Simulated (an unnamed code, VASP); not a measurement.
**ZnWO4: VASP beside the unnamed code**

Aim: how closely do two programs agree when they are given the same cell, functional and k mesh? The structure shown comes from an earlier run, which isn't shown and may have moved the atoms alone.

Main program and level: unnamed code; plane waves, with VASP 6.6.1 beside it; LDA.

### Step 1. The structure

The structure is monoclinic, space group P2/c (No. 13). The conventional cell has a = 4.609 Å, b = 5.644 Å, c = 4.862 Å, α = 90.00°, β = 90.35°, γ = 90.00°. Nearest to Zn lie 6 O at 2.00 to 2.15 Å. W has 6 O at 1.79 to 2.11 Å nearest. O has 2 W at 1.89 to 2.11 Å and 1 Zn at 2.00 Å nearest. O has 1 W at 1.79 Å and 2 Zn at 2.03 to 2.15 Å nearest. Farther neighbours and most contacts between anions are not listed.

### Step 2. The unnamed code: elastic constants, LDA

The unnamed code runs on its default PAW (the set named soft_2) files.

Elastic constants are differences of stresses under small strains, so they test the stress and the mesh.

File input.yaml:

```yaml
crystal:
  lattice:
    - [4.6086421994, 0.0, 0.0106567368]
    - [0.0, 5.6440614662, 0.0]
    - [-0.0407777925, 0.0, 4.8623199648]
  atoms:
    - { symbol: Zn, position: [0.5, 0.676662957, 0.25] }
    - { symbol: Zn, position: [0.5, 0.323337043, 0.75] }
    - { symbol: W, position: [0.0, 0.1828355661, 0.25] }
    - { symbol: W, position: [0.0, 0.8171644339, 0.75] }
    - { symbol: O, position: [0.2184029203, 0.1053751521, 0.9335351789] }
    - { symbol: O, position: [0.7815970797, 0.1053751521, 0.5664648211] }
    - { symbol: O, position: [0.7815970797, 0.8946248479, 0.0664648211] }
    - { symbol: O, position: [0.2184029203, 0.8946248479, 0.4335351789] }
    - { symbol: O, position: [0.2591908737, 0.3787433892, 0.4039864595] }
    - { symbol: O, position: [0.7408091263, 0.3787433892, 0.0960135405] }
    - { symbol: O, position: [0.7408091263, 0.6212566108, 0.5960135405] }
    - { symbol: O, position: [0.2591908737, 0.6212566108, 0.9039864595] }
kpoints:
  mp_grid: { grid: [4, 2, 2] }
hamiltonian:
  xc: lda
scf:
  occupations: { method: gaussian, width: 0.02 }
output:
  forces: true
  stress: true
  eigenvalues: true
elastic:
  mode: relaxed_ion
  stencil: two_point
```

Command:

```
> dft run input.yaml --threads 4 --pin off --max-ram 16384MiB --backend cpu --events-out ev --progress --plain --runs-dir out
```

Numbers of over 12 decimals in the logs are rounded to 6 here.

What it wrote:

```text
Engine: dft, aarch64-unknown-linux-gnu
Pseudopotentials: kind: paw
Pseudopotential: Zn, paw, valence charge 12, recommended cutoff 420 eV (normal), Zn.paw
Pseudopotential: W, paw, valence charge 14, recommended cutoff 420 eV (normal), W.paw
Pseudopotential: O, paw, valence charge 6, recommended cutoff 420 eV (normal), O.paw
Functional definition: SPW92
  exchange = slater_x
  correlation = pw_c
Crystal: 12 atoms, lattice volume = 126.478 Å³
Basis set: ecut = 420 eV, 2489 PW (Γ)
Bands: 62, of which v1, the nominal top of the filled ones, is band 50 counted from 1 (49 counted from 0)
Symmetry: 4 space group operations
Space group: P2/c (ITA 13), of the structure as read, at distance tolerance 5.0e-5 Å
k-points: 12 of 16
Non-local potential: Zn, projectors of the file, l = 0: 2, l = 1: 2, l = 2: 3, l = 3: 1
Non-local potential: W, projectors of the file, l = 0: 3, l = 1: 2, l = 2: 2, l = 3: 1
Non-local potential: O, projectors of the file, l = 0: 2, l = 1: 2, l = 2: 1
PAW form: soft (Blöchl's): semilocal exchange-correlation on the pseudo side does not see the compensation charge
PAW frozen core: Zn, regenerated for the run's functional, and the local potential with it (the file was generated under x = pbe(κ = 0.804, μ = 0.219515), c = pbe(β = 0.066725))
PAW frozen core: W, regenerated for the run's functional, and the local potential with it (the file was generated under x = pbe(κ = 0.804, μ = 0.219515), c = pbe(β = 0.066725))
PAW frozen core: O, regenerated for the run's functional, and the local potential with it (the file was generated under x = pbe(κ = 0.804, μ = 0.219515), c = pbe(β = 0.066725))
PAW one-centre angular grid: Zn, 590 points (default); XC on 64 Gauss nodes
PAW one-centre angular grid: W, 590 points (default); XC on 64 Gauss nodes
PAW one-centre angular grid: O, 110 points (default); XC on 64 Gauss nodes
Initial density: superposition of atomic densities (neutral atoms: chi_scale 0, normalization atom), corrected by the library's trained network
Initial wavefunctions: pseudopotential atomic-orbital guess
Functional: x = slater, c = lda
SCF iter   1: F=—  HF=-31198.119396 eV  |F-HF|=—  |Δ(HF+E_count)|=         —  Δρ=2.17e-2  dr2=5.44e-1  ethr=1.77e-3  ⟨swp⟩=6.3  Hψ=3022  notcnv=0  defer=1
preconditioner: auto → Resta (q_TF=auto, 2.624 Å⁻¹)  ε∞=7.5  [insulator: Δε(μ)=2.618 eV  Ē_g=11.875 eV  σ=0.020 eV  W_gap=1.00  n_scr=38 (ndim 8)  ℏωp=30.3 eV  f_vac=0.023  D(μ)=0.00/eV (n_scr^D=0)  ε∞_Penn≈7.5]
SCF iter   2: F=—  HF=-31198.007785 eV  |F-HF|=—  |Δ(HF+E_count)|=   1.12e-1  Δρ=6.46e-3  dr2=5.29e-2  ethr=5.44e-4  ⟨swp⟩=2.5  Hψ=1351  notcnv=0  defer=70
SCF iter   3: F=—  HF=-31197.998407 eV  |F-HF|=—  |Δ(HF+E_count)|=   9.38e-3  Δρ=2.87e-3  dr2=7.49e-3  ethr=5.29e-5  ⟨swp⟩=2.0  Hψ=1147  notcnv=0  defer=70
SCF iter   4: F=—  HF=-31197.996816 eV  |F-HF|=—  |Δ(HF+E_count)|=   1.59e-3  Δρ=1.32e-3  dr2=2.02e-3  ethr=7.49e-6  ⟨swp⟩=2.0  Hψ=1185  notcnv=0  defer=70
SCF iter   5: F=—  HF=-31197.996301 eV  |F-HF|=—  |Δ(HF+E_count)|=   5.15e-4  Δρ=2.84e-4  dr2=6.18e-5  ethr=2.02e-6  ⟨swp⟩=2.0  Hψ=1091  notcnv=0  defer=70
SCF iter   6: F=—  HF=-31197.996310 eV  |F-HF|=—  |Δ(HF+E_count)|=   9.15e-6  Δρ=1.50e-4  dr2=1.95e-5  ethr=6.18e-8  ⟨swp⟩=2.0  Hψ=1272  notcnv=0  defer=70
SCF iter   7: F=—  HF=-31197.996306 eV  |F-HF|=—  |Δ(HF+E_count)|=   4.04e-6  Δρ=4.63e-5  dr2=3.68e-6  ethr=1.95e-8  ⟨swp⟩=2.0  Hψ=1076  notcnv=0  defer=70
SCF iter   8: F=—  HF=-31197.996303 eV  |F-HF|=—  |Δ(HF+E_count)|=   3.42e-6  Δρ=1.57e-5  dr2=2.51e-7  ethr=3.68e-9  ⟨swp⟩=2.6  Hψ=1320  notcnv=0  defer=70
SCF iter   9: F=—  HF=-31197.996303 eV  |F-HF|=—  |Δ(HF+E_count)|=   2.91e-8  Δρ=3.77e-6  dr2=2.47e-8  ethr=2.51e-10  ⟨swp⟩=2.2  Hψ=1050  notcnv=0  defer=70
SCF iter  10: F=—  HF=-31197.996303 eV  |F-HF|=—  |Δ(HF+E_count)|=   2.00e-9  Δρ=7.30e-7  dr2=9.60e-10  ethr=2.47e-11  ⟨swp⟩=2.1  Hψ=1024  notcnv=0  defer=70
SCF iter  11: F=—  HF=-31197.996303 eV  |F-HF|=—  |Δ(HF+E_count)|=  1.60e-10  Δρ=3.77e-7  dr2=1.67e-10  ethr=9.60e-13 (applied; sched 1.00e-12)  ⟨swp⟩=2.0  Hψ=1149  notcnv=0  defer=70
SCF iter  12: F=—  HF=-31197.996303 eV  |F-HF|=—  |Δ(HF+E_count)|=  3.27e-11  Δρ=4.21e-7  dr2=1.91e-10  ethr=1.67e-13 (applied; sched 1.00e-12)  ⟨swp⟩=2.0  Hψ=1177  notcnv=0  defer=70
SCF iter  13: F=—  HF=-31197.996303 eV  |F-HF|=—  |Δ(HF+E_count)|=  5.09e-11  Δρ=6.14e-8  dr2=3.82e-12  ethr=1.91e-13 (applied; sched 1.00e-12)  ⟨swp⟩=2.0  Hψ=1046  notcnv=0  defer=70
SCF iter  14: F=—  HF=-31197.996303 eV  |F-HF|=—  |Δ(HF+E_count)|=  1.46e-11  Δρ=2.74e-8  dr2=8.20e-13  ethr=3.82e-15 (applied; sched 1.00e-12)  ⟨swp⟩=2.0  Hψ=1178  notcnv=0  defer=70
SCF iter  15: F=—  HF=-31197.996303 eV  |F-HF|=—  |Δ(HF+E_count)|=    0.00e0  Δρ=1.44e-8  dr2=1.64e-13  ethr=8.20e-16 (applied; sched 1.00e-12)  ⟨swp⟩=2.0  Hψ=1176  notcnv=0  defer=70
[...]
E sigma→0 (E₀):  -31197.996304 eV
Fermi energy:    10.489705 eV
--- Per-component energies (eV) ---
  E_band       = -345.650370
  E_kinetic    = 2555.322623
  E_local      = -7680.419731  (includes V_loc(G=0)·N_el)
  E_nonlocal   = 1655.173998
  E_hartree    = 2908.031929
  E_xc         = -1374.877130
  E_vxc        = -1322.850064  (∫ρ·V_xc dr)
  E_paw        = -21319.710295  (= ΣΔE_a)
  E_vpaw       = -1368.960174  (= ΣTr[D̂ρ^β])
[...]
atom   4  W      0.00000000     0.00001374    -0.00000000
  atom   5  O     -0.00000178     0.00000169     0.00000513
  atom   6  O      0.00000178     0.00000169    -0.00000513
  atom   7  O      0.00000178    -0.00000169    -0.00000513
  atom   8  O     -0.00000178    -0.00000169     0.00000513
  atom   9  O      0.00000387     0.00000352     0.00000123
  atom  10  O     -0.00000387     0.00000352    -0.00000123
  atom  11  O     -0.00000387    -0.00000352    -0.00000123
  atom  12  O      0.00000387    -0.00000352     0.00000123
  max |Σ_I F_I| component: 2.75e-21 eV/Å
--- Stress (GPa, compression-positive) ---
       -0.011488      -0.000000       0.007305
       -0.000000      -0.003406       0.000000
        0.007305       0.000000      -0.000590
  P = ⅓ Tr σ = -0.0052 GPa (-0.052 kbar)
--- Band table (eV; the first three rows and the last of 12) ---
  k-point 0: bands = [... 46 lower, 8.2842, 8.6821, 8.6971, 8.7985, 12.3402, 12.8598, 12.9039, 12.9041, ... 8 higher]
  k-point 1: bands = [... 46 lower, 8.4683, 8.4683, 8.9935, 8.9935, 12.4848, 12.4848, 12.8636, 12.8636, ... 8 higher]
  k-point 2: bands = [... 46 lower, 8.3780, 8.4656, 8.6116, 9.0624, 11.9170, 12.8321, 13.0085, 13.2288, ... 8 higher]
  k-point 11: bands = [... 46 lower, 8.1138, 8.1138, 8.6635, 8.6635, 12.7070, 12.7070, 13.0106, 13.0106, ... 8 higher]
--- Elastic constants: 6 strain directions × 2 members + reference (group order 4) ---
  dense FFT box of the reference and of every strained cell: 32×40×36
  strains applied: 11, 22, 33, 23, 13, 12; error gains: componentwise 1.00 (the most a stress slope's error grows in a printed constant), spectral 1.00 (1 for all six strains in a standard setting)
  reference relaxed by the batch: 7 steps; max|allowed force component| 1.28e-3 eV/Å at the deck's positions, 1.37e-5 at the last accepted step, 1.37e-5 by the solve of record
  largest displacement 2.3e-4 Å; the constants are those of the deck's cell at these positions:
  atoms:
    - { symbol: Zn, position: [0.5, 0.676623, 0.250000] }
    - { symbol: Zn, position: [0.5, 0.323377, 0.75] }
    - { symbol: W, position: [-4.336808689942018e-19, 0.182833, 0.25] }
    - { symbol: W, position: [-8.673617379884035e-19, 0.817167, 0.75] }
    - { symbol: O, position: [0.218399, 0.105385, 0.933540] }
    - { symbol: O, position: [0.781601, 0.105385, 0.566460] }
    - { symbol: O, position: [0.781601, 0.894615, 0.066460] }
    - { symbol: O, position: [0.218399, 0.894615, 0.433540] }
    - { symbol: O, position: [0.259177, 0.378750, 0.404011] }
    - { symbol: O, position: [0.740823, 0.378750, 0.095989] }
    - { symbol: O, position: [0.740823, 0.621250, 0.595989] }
    - { symbol: O, position: [0.259177, 0.621250, 0.904011] }
  C = ∂σ_k/∂η_j (tension-positive GPa; Voigt order 11 22 33 23 13 12):
       256.128    134.843    137.221      0.000     12.658      0.000
       134.704    243.946    130.988      0.000     10.313      0.000
       136.677    130.665    311.513      0.000     12.598      0.000
        -0.000     -0.000     -0.000     74.954     -0.000     -3.475
        12.647     10.448     12.643      0.000     80.267      0.000
        -0.000     -0.000     -0.000     -3.512     -0.000     39.928
  reference stress σ⁰ (GPa):      0.011      0.003      0.001     -0.000     -0.007      0.000
  C* (energy form; C + prestress term) asymmetry max|C*_kj − C*_jk| = 5.554e-1 GPa — a small one proves nothing (zero by symmetry where the batch's group is 432, −43m or m−3m); a large one is finite-difference/SCF noise where every solve meets its electron count
  moduli (Voigt/Reuss/Hill, GPa): K = 179.63/176.03/177.83   G = 66.30/61.48/63.89   E = 171.17   ν = 0.340
  mechanically stable: yes (min eigenvalue of sym C = 39.58 GPa)
  strain η (Voigt 11):  stress-route row diagonal C_11 = 256.13 GPa, energy-path curvature d²(F+E_count+ΔE)/dδ²/Ω₀ = 255.85 GPa
         δ    σ_11 (GPa)             F (eV)   n_scf  n_hpsi   n_pw
    -2.000e-3      -0.5027      -31197.9959560       2    6051   2492   relax 6 steps, max|allowed force component| 1.83e-5 eV/Å
     2.000e-3       0.5219      -31197.9953133       2    6016   2496   relax 7 steps, max|allowed force component| 1.24e-6 eV/Å
  strain η (Voigt 22):  stress-route row diagonal C_22 = 243.95 GPa, energy-path curvature d²(F+E_count+ΔE)/dδ²/Ω₀ = 240.32 GPa
         δ    σ_22 (GPa)             F (eV)   n_scf  n_hpsi   n_pw
    -2.000e-3      -0.4890      -31197.9955801       2    6078   2484   relax 6 steps, max|allowed force component| 3.53e-5 eV/Å
     2.000e-3       0.4868      -31197.9953533       2    5941   2496   relax 6 steps, max|allowed force component| 7.98e-6 eV/Å
  strain η (Voigt 33):  stress-route row diagonal C_33 = 311.51 GPa, energy-path curvature d²(F+E_count+ΔE)/dδ²/Ω₀ = 316.62 GPa
         δ    σ_33 (GPa)             F (eV)   n_scf  n_hpsi   n_pw
    -2.000e-3      -0.6262      -31197.9955863       2    6066   2484   relax 7 steps, max|allowed force component| 7.09e-6 eV/Å
     2.000e-3       0.6198      -31197.9955177       2    6044   2500   relax 6 steps, max|allowed force component| 3.57e-5 eV/Å
  strain η (Voigt 23):  stress-route row diagonal C_44 = 74.95 GPa, energy-path curvature d²(F+E_count+ΔE)/dδ²/Ω₀ = 75.53 GPa
         δ    σ_23 (GPa)             F (eV)   n_scf  n_hpsi   n_pw
    -2.000e-3      -0.1499      -31197.9958522       2    6079   2490   relax 11 steps, max|allowed force component| 1.27e-5 eV/Å
     2.000e-3       0.1499      -31197.9958522       2    5988   2490   relax 8 steps, max|allowed force component| 2.92e-5 eV/Å
  strain η (Voigt 13):  stress-route row diagonal C_55 = 80.27 GPa, energy-path curvature d²(F+E_count+ΔE)/dδ²/Ω₀ = 81.86 GPa
         δ    σ_13 (GPa)             F (eV)   n_scf  n_hpsi   n_pw
    -2.000e-3      -0.1678      -31197.9961381       2    6049   2492   relax 7 steps, max|allowed force component| 1.36e-5 eV/Å
     2.000e-3       0.1532      -31197.9963850       2    6010   2496   relax 5 steps, max|allowed force component| 3.79e-5 eV/Å
  strain η (Voigt 12):  stress-route row diagonal C_66 = 39.93 GPa, energy-path curvature d²(F+E_count+ΔE)/dδ²/Ω₀ = 40.33 GPa
         δ    σ_12 (GPa)             F (eV)   n_scf  n_hpsi   n_pw
    -2.000e-3      -0.0799      -31197.9959010       2    5994   2490   relax 10 steps, max|allowed force component| 2.44e-5 eV/Å
     2.000e-3       0.0799      -31197.9959010       2    6003   2490   relax 10 steps, max|allowed force component| 1.22e-5 eV/Å
```

The job ended after 3.1 min (4 threads of Arm Neoverse V1, shared host; peak memory 0.58 GiB).

Reading the cycles: dr2 is the Hartree energy of the density residual (eV), the measure of convergence; HF is the Harris–Foulkes estimate of the energy, which meets the free energy F at convergence.

(Part 1 of 2 ends here.)

[Lines on the potential files, build, host, timing and source positions are cut from VASP's logs without a mark.]

[Logs are printed without paths, hosts, clocks, repeated set-up lines and the standing remarks that a program may print on its own settings, such as how far it seeks lower states.]

[Hosts, paths, dates, database ids (printed as entryN), source tags and the programs' standing remarks are cut or masked in the printed files.]

[VASP runs that did not converge can be left out without a line of their own.]
